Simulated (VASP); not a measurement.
# YB6 (Pm-3m) in VASP: single point with PBEsol

Aim: the single point of YB6 with PBEsol.

Program: VASP 6.6.1. These are calculated values, not measurements. Logs are shortened: lines on timing, memory, paths and dates and some standing lists are left out, and cuts for length are marked.

## (1) The crystal as given

The structure is cubic, space group Pm-3m (No. 221). Conventional cell: a = 4.040 Å, b = 4.040 Å, c = 4.040 Å, α = 90.00°, β = 90.00°, γ = 90.00°. Around Y (site symmetry m-3m) lie 24 B at 2.97 Å. Around B (site symmetry 4mm) lie 5 B at 1.60 to 1.72 Å.

## (2) Single point, PBEsol

INCAR

```
PREC = Accurate ; ENCUT = 520
EDIFF = 1E-6 ; ISMEAR = -1
SIGMA = 0.15 ; LREAL = False
LASPH = True ; NELM = 80
ALGO = Normal ; ISIF = 2
LWAVE = False ; LCHARG = False
GGA = PS ; NBANDS = 24
```

KPOINTS

```
regular mesh
0
Gamma
  10 10 10
```

POSCAR

```
YB6
1.0
    4.0396818674      0.0000000000      0.0000000000
    0.0000000000      4.0396818674      0.0000000000
    0.0000000000      0.0000000000      4.0396818674
Y B
1 6
Direct
    0.0000000000      0.0000000000      0.0000000000
    0.1984862338      0.5000000000      0.5000000000
    0.5000000000      0.1984862338      0.5000000000
    0.8015137662      0.5000000000      0.5000000000
    0.5000000000      0.8015137662      0.5000000000
    0.5000000000      0.5000000000      0.1984862338
    0.5000000000      0.5000000000      0.8015137662
```

Potentials or basis: VASP PAW PBE potentials, release 64 (Y_sv, B).

Started as:

```sh
> cat potpaw_PBE.64/Y_sv/POTCAR potpaw_PBE.64/B/POTCAR > POTCAR
> mpirun -np 1 vasp_std > vasp.out
```

OUTCAR:

```text
PREC = Accurate
   ENCUT = 520
   EDIFF = 1E-6
   ISMEAR = -1
   LREAL = False
   LASPH = True
   NELM = 80
   ISIF = 2
   GGA = PS

 ion  position               nearest neighbor table
   1  0.000  0.000  0.000-   2 2.97   3 2.97   4 2.97   5 2.97   6 2.97   7 2.97   2 2.97   3 2.97
                             4 2.97   5 2.97   2 2.97   4 2.97   6 2.97   7 2.97   2 2.97   4 2.97
   2  0.198  0.500  0.500-   4 1.60   3 1.72   5 1.72   6 1.72   7 1.72   1 2.97   1 2.97   1 2.97
                             1 2.97
   3  0.500  0.198  0.500-   5 1.60   4 1.72   2 1.72   6 1.72   7 1.72   1 2.97   1 2.97   1 2.97
                             1 2.97
   4  0.802  0.500  0.500-   2 1.60   3 1.72   5 1.72   6 1.72   7 1.72   1 2.97   1 2.97   1 2.97
                             1 2.97
   5  0.500  0.802  0.500-   3 1.60   2 1.72   4 1.72   6 1.72   7 1.72   1 2.97   1 2.97   1 2.97
                             1 2.97
   6  0.500  0.500  0.198-   7 1.60   3 1.72   4 1.72   5 1.72   2 1.72   1 2.97   1 2.97   1 2.97
                             1 2.97
   7  0.500  0.500  0.802-   6 1.60   3 1.72   4 1.72   5 1.72   2 1.72   1 2.97   1 2.97   1 2.97
                             1 2.97

  LATTYP: Found a simple cubic cell.
 ALAT       =     4.0396818674

  Lattice vectors:

 A1 = (   4.0396818674,   0.0000000000,   0.0000000000)
 A2 = (   0.0000000000,   4.0396818674,   0.0000000000)
 A3 = (   0.0000000000,   0.0000000000,   4.0396818674)

Analysis of symmetry for initial positions (statically):
=====================================================================
 Subroutine PRICEL returns:
 Original cell was already a primitive cell.

 Routine SETGRP: Setting up the symmetry group for a
 simple cubic supercell.

 Subroutine GETGRP returns: Found 48 space group operations
 (whereof 48 operations were pure point group operations)
 out of a pool of 48 trial point group operations.

The static configuration has the point symmetry O_h .

Analysis of symmetry for dynamics (positions and initial velocities):
=====================================================================
 Subroutine PRICEL returns:
 Original cell was already a primitive cell.

 Routine SETGRP: Setting up the symmetry group for a
 simple cubic supercell.

 Subroutine GETGRP returns: Found 48 space group operations
 (whereof 48 operations were pure point group operations)
 out of a pool of 48 trial point group operations.

The dynamic configuration has the point symmetry O_h .

 Subroutine INISYM returns: Found 48 space group operations
 (whereof 48 operations are pure point group operations),
 and found     1 'primitive' translations

----------------------------------------------------------------------------------------

                                     Primitive cell

  volume of cell :      65.9237

  direct lattice vectors                    reciprocal lattice vectors
     4.039681867  0.000000000  0.000000000     0.247544246  0.000000000  0.000000000
     0.000000000  4.039681867  0.000000000     0.000000000  0.247544246  0.000000000
     0.000000000  0.000000000  4.039681867     0.000000000  0.000000000  0.247544246

  length of vectors
     4.039681867  4.039681867  4.039681867     0.247544246  0.247544246  0.247544246

  position of ions in fractional coordinates (direct lattice)
     0.000000000  0.000000000  0.000000000
     0.198486234  0.500000000  0.500000000
     0.500000000  0.198486234  0.500000000
     0.801513766  0.500000000  0.500000000
     0.500000000  0.801513766  0.500000000
     0.500000000  0.500000000  0.198486234
     0.500000000  0.500000000  0.801513766

  ion indices of the primitive-cell ions
   primitive index   ion index
                 1           1
                 2           2
                 3           3
                 4           4
                 5           5
                 6           6
                 7           7

----------------------------------------------------------------------------------------

 KPOINTS: regular mesh

Automatic generation of k-mesh.
 Grid dimensions read from file:
 generate k-points for:   10   10   10

 Generating k-lattice:

  Cartesian coordinates                     Fractional coordinates (reciprocal lattice)
     0.024754425  0.000000000  0.000000000     0.100000000  0.000000000  0.000000000
     0.000000000  0.024754425  0.000000000     0.000000000  0.100000000  0.000000000
     0.000000000  0.000000000  0.024754425     0.000000000  0.000000000  0.100000000

  Length of vectors
     0.024754425  0.024754425  0.024754425

  Shift w.r.t. Gamma in fractional coordinates (k-lattice)
     0.000000000  0.000000000  0.000000000

 Subroutine IBZKPT returns following result:
 ===========================================

 Found     56 irreducible k-points:

 Following reciprocal coordinates:
            Coordinates               Weight
  0.000000  0.000000  0.000000      1.000000
  0.100000  0.000000  0.000000      6.000000
  0.200000  0.000000  0.000000      6.000000
  0.300000  0.000000  0.000000      6.000000
  0.400000  0.000000  0.000000      6.000000
  0.500000  0.000000  0.000000      3.000000
[... 16 lines left out ...]
  0.200000  0.100000  0.100000     24.000000
  0.300000  0.100000  0.100000     24.000000
 [... further k-points ...]
   k-points           NKPTS =     56   k-points in BZ     NKDIM =     56   number of bands    NBANDS=     24
   number of dos      NEDOS =    301   number of ions     NIONS =      7
   total plane-waves  NPLWV =  27000
   dimension x,y,z NGX =    30 NGY =   30 NGZ =   30
   dimension x,y,z NGXF=    60 NGYF=   60 NGZF=   60
   ions per type =               1   6
   NGX,Y,Z   is equivalent  to a cutoff of  12.35, 12.35, 12.35 a.u.
   NGXF,Y,Z  is equivalent  to a cutoff of  24.69, 24.69, 24.69 a.u.
 SYSTEM =  unknown system
   PREC   = accura    normal or accurate (medium, high low for compatibility)
   ISTART =      0    job   : 0-new  1-cont  2-samecut
   ICHARG =      2    charge: 1-file 2-atom 10-const
   ISPIN  =      1    spin polarized calculation?
   LNONCOLLINEAR =      F non collinear calculations
   LSORBIT =      F    spin-orbit coupling
   LASPH  =      T    aspherical Exc in radial PAW
   ENCUT  =  520.0 eV  38.22 Ry    6.18 a.u.   7.51  7.51  7.51*2*pi/ulx,y,z
   NELM   =     80;   NELMIN=  2; NELMDL= -5     # of ELM steps
   EDIFF  = 0.1E-05   stopping-criterion for ELM
   LREAL  =      F    real-space projection
   EDIFFG = 0.1E-04   stopping-criterion for IOM
   NSW    =      0    number of steps for IOM
   IBRION =     -1    ionic relax: 0-MD 1-quasi-New 2-CG
   NFREE  =      0    steps in history (QN), initial steepest desc. (CG)
   ISIF   =      2    stress and relaxation
   ISYM   =      2    0-nonsym 1-usesym 2-fastsym
   POTIM  = 0.5000    time-step for ionic-motion
   TEBEG  =    0.0;   TEEND  =   0.0 temperature during run
   PSTRESS=    0.0 pullay stress
   NELECT =      29.0000    total number of electrons
   NUPDOWN=      -1.0000    fix difference up-down
   EMIN   =  10.00;   EMAX   =-10.00  energy-range for DOS
   EFERMI =   0.00;   METHOD = LEGACY
   ISMEAR =    -1;   SIGMA  =   0.15  broadening in eV -4-tet -1-fermi 0-gaus
   EFERMI_NEDOS =   21; number of points for ismear=-14 and -15
   IALGO  =     38    algorithm
   IMIX   =      4    mixing-type and parameters
     AMIX     =   0.40;   BMIX     =  1.00
     AMIX_MAG =   1.60;   BMIX_MAG =  1.00
  volume/ion in A,a.u.               =       9.42        63.55
  Fermi-wavevector in a.u.,A,eV,Ry     =   1.245070  2.352841 21.091732  1.550199
  Thomas-Fermi vector in A             =   2.379308
   LORBIT       =      0    0 simple, 1 ext, 2 COOP (PROOUT), +10 PAW based schemes
   GGA     = PS    functional components
   LHFCALC =     F    Hartree Fock is set to
   AEXX    =    0.0000 exact exchange contribution
   IVDW    =     0    specifies the selected vdW correction
   LEPSILON=     F    determine dielectric tensor
   LRPA    =     F    only Hartree local field effects (RPA)
 non-spin polarized calculation
  energy-cutoff  :      520.00
  volume of cell :       65.92
 maximum number of plane-waves:      1800
   NGX = 15   NGY = 15   NGZ = 15

 number of electron      28.9999999 magnetization

 Free energy of the ion-electron system (eV)
  ---------------------------------------------------
  ext. energy  EPLUGINS =         0.00000000
  ---------------------------------------------------
  free energy    TOTEN  =       -51.85583127 eV

  energy without entropy =      -51.79756054  energy(sigma->0) =      -51.82669591

 E-fermi :   6.7411     XC(G=0): -11.4558

 val. band max:        6.7279480615   @ k =   0.2000   0.2000   0.0000
 cond. band min:       6.7467482638   @ k =   0.4000   0.3000   0.1000
 fundamental gap:      0.0188002023
 Fermi energy:         6.7410721783

 k-point     1 :       0.0000    0.0000    0.0000
  band No.  band energies     occupation
      1     -37.1916      2.00000
      2     -17.1560      2.00000
      3     -17.1560      2.00000
      4     -17.1560      2.00000
      5      -9.5639      2.00000
      6      -2.0504      2.00000
[... 16 lines left out ...]
     23      11.4071      0.00000
     24      13.0570      0.00000

 k-point     2 :       0.1000    0.0000    0.0000
  band No.  band energies     occupation
      1     -37.1912      2.00000
      2     -17.1693      2.00000
      3     -17.1545      2.00000
      4     -17.1545      2.00000
      5      -9.5211      2.00000
      6      -2.5380      2.00000
[... 16 lines left out ...]
     23      11.0509      0.00000
     24      13.4474      0.00000

 k-point     3 :       0.2000    0.0000    0.0000
  band No.  band energies     occupation
      1     -37.1899      2.00000
      2     -17.2037      2.00000
      3     -17.1506      2.00000
      4     -17.1506      2.00000
      5      -9.4037      2.00000
      6      -3.3243      2.00000
[... 16 lines left out ...]
     23      10.4735      0.00000
     24      14.0548      0.00000
[... 514 lines left out ...]
 k-point    23 :       0.2000    0.1000    0.1000
  band No.  band energies     occupation
      1     -37.1889      2.00000
      2     -17.2001      2.00000
      3     -17.1627      2.00000
      4     -17.1606      2.00000
      5      -9.3355      2.00000
      6      -3.2816      2.00000
[... 16 lines left out ...]
     23      11.0189      0.00000
     24      13.2638      0.00000

 k-point    24 :       0.3000    0.1000    0.1000
  band No.  band energies     occupation
      1     -37.1873      2.00000
      2     -17.2412      2.00000
      3     -17.1575      2.00000
      4     -17.1555      2.00000
      5      -9.1940      2.00000
      6      -3.9033      2.00000
[... 16 lines left out ...]
     23      11.9410      0.00000
     24      13.6207      0.00000

 [... further k-points ...]
[... 5 lines left out ...]
  --------------------------------------------------------------------------------------
  -------------------------------------------------------------------------------------
  Total        2.1615332      2.1615332      2.1615332      0.0000000      0.0000000     -0.0000000
  in kB       52.5328532     52.5328532     52.5328532      0.0000000      0.0000000     -0.0000000
  external PRESSURE =      52.5328532 kB  Pullay stress =       0.0000000 kB

 VOLUME and BASIS-vectors are now :
 -----------------------------------------------------------------------------
  energy-cutoff  :      520.00
  volume of cell :       65.92
      direct lattice vectors                 reciprocal lattice vectors
     4.039681867  0.000000000  0.000000000     0.247544246  0.000000000  0.000000000
     0.000000000  4.039681867  0.000000000     0.000000000  0.247544246  0.000000000
     0.000000000  0.000000000  4.039681867     0.000000000  0.000000000  0.247544246

 POSITION                                       TOTAL-FORCE (eV/Angst)
 -----------------------------------------------------------------------------------
      0.00000      0.00000      0.00000        -0.000000     -0.000000      0.000000
      0.80182      2.01984      2.01984        -0.035714     -0.000000      0.000000
      2.01984      0.80182      2.01984        -0.000000     -0.035714      0.000000
      3.23786      2.01984      2.01984         0.035714     -0.000000      0.000000
      2.01984      3.23786      2.01984        -0.000000      0.035714      0.000000
      2.01984      2.01984      0.80182        -0.000000     -0.000000     -0.035714
      2.01984      2.01984      3.23786        -0.000000     -0.000000      0.035714
 -----------------------------------------------------------------------------------
    total drift:                                0.000000      0.000000      0.000000

  FREE ENERGIE OF THE ION-ELECTRON SYSTEM (eV)
  ---------------------------------------------------
  free  energy   TOTEN  =       -51.8558312722 eV

  energy  without entropy=      -51.7975605426  energy(sigma->0) =      -51.82669591
```

Wall time 70 s (1 thread of Intel Xeon Platinum 8488C (Sapphire Rapids), shared host); peak memory 0.23 GiB.

Results:

- Free energy: -51.8558 eV
- Pressure: 5.3 GPa
- Largest force: 0.036 eV/Å
- Band gap on the k mesh: none (metal or under the smearing width)

Forces in eV/Å, atoms in the order of the input:
```
Y    0.000  0.000  0.000
B   -0.036  0.000  0.000
B    0.000 -0.036  0.000
B    0.036  0.000  0.000
B    0.000  0.036  0.000
B    0.000  0.000 -0.036
B    0.000  0.000  0.036
```

Levels at points of the mesh, in eV from the Fermi level:
```tsv
k point	band 11	band 12	band 13	band 14	band 15	band 16	band 17	band 18
(0.00, 0.00, 0.00)	-7.16	-2.01	-2.01	-2.01	1.07	1.07	1.10	1.10
(0.50, 0.00, 0.00)	-3.99	-3.99	-3.41	-2.74	-1.33	1.27	1.27	1.58
(0.50, 0.50, 0.00)	-4.74	-4.74	-3.03	-3.03	1.58	1.58	1.97	2.43
(0.50, 0.50, 0.50)	-6.04	-2.56	-2.56	-2.56	2.76	3.00	3.00	3.35
```

Caveat: the PAW data sets were made with another functional, which shifts forces and pressure a little.
